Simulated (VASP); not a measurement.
CaF2 (fluorite): the band gap from VASP (plane waves, PAW) at several levels of theory. Gaps are without spin-orbit coupling. Each level names its cell: its own relaxed one, PBE's, PBEsol's, or the starting one. A gap is the smallest over the k-mesh and a band path; hybrids may have named points in place of the path, and GW has the mesh alone. mBJ is a potential without an energy functional, so only the levels count.

```json
[
 {"level": "LDA (own cell)", "band gap (eV)": "7.31", "error against measurement (eV)": "-4.49"},
 {"level": "PBE (own cell)", "band gap (eV)": "7.10", "error against measurement (eV)": "-4.70"},
 {"level": "PBEsol (own cell)", "band gap (eV)": "7.20", "error against measurement (eV)": "-4.60"},
 {"level": "PBE-D4 (own cell)", "band gap (eV)": "7.19", "error against measurement (eV)": "-4.61"},
 {"level": "SCAN (own cell)", "band gap (eV)": "7.93", "error against measurement (eV)": "-3.87"},
 {"level": "r2SCAN (own cell)", "band gap (eV)": "7.97", "error against measurement (eV)": "-3.83"},
 {"level": "r2SCAN+rVV10 (PBEsol cell)", "band gap (eV)": "7.93", "error against measurement (eV)": "-3.87"},
 {"level": "mBJ (TB09) (PBE cell)", "band gap (eV)": "10.12", "error against measurement (eV)": "-1.68"},
 {"level": "HSE06 (PBE cell)", "band gap (eV)": "9.18", "error against measurement (eV)": "-2.62"}
]
```

Measured: 11.80 eV (as given by E. Cadelano et al., The European Physical Journal B (2011), arXiv:1107.5962).

The cell of the LDA (own cell) run:

CaF$_{2}$ is modelled in the cubic space group Fm-3m (No. 225), the fluorite structure, Pearson symbol cF12. Lattice parameters: a = 5.3377 Å, b = 5.3377 Å, c = 5.3377 Å, α = 90.00°, β = 90.00°, γ = 90.00°. Ca on 4a has 8 F at 2.311 Å (cubic). F on 8c is surrounded by 4 Ca at 2.311 Å (tetrahedral). (Neighbours: up to the widest gap in distance over summed covalent radii, below 1.35, at either atom; cation-cation and far metal-metal contacts left out.)
(The calculation used a cell of 3 atoms; values per cell refer to that cell.)

Only levels that ran to the end are used. Left out are those held back, those with too coarse a band path, GW runs whose mesh misses a band edge, hybrids' fits of cells that aren't cubic and levels without matching references; a question may draw on a part of the rest.

The compound is CaF2 in the fluorite structure.
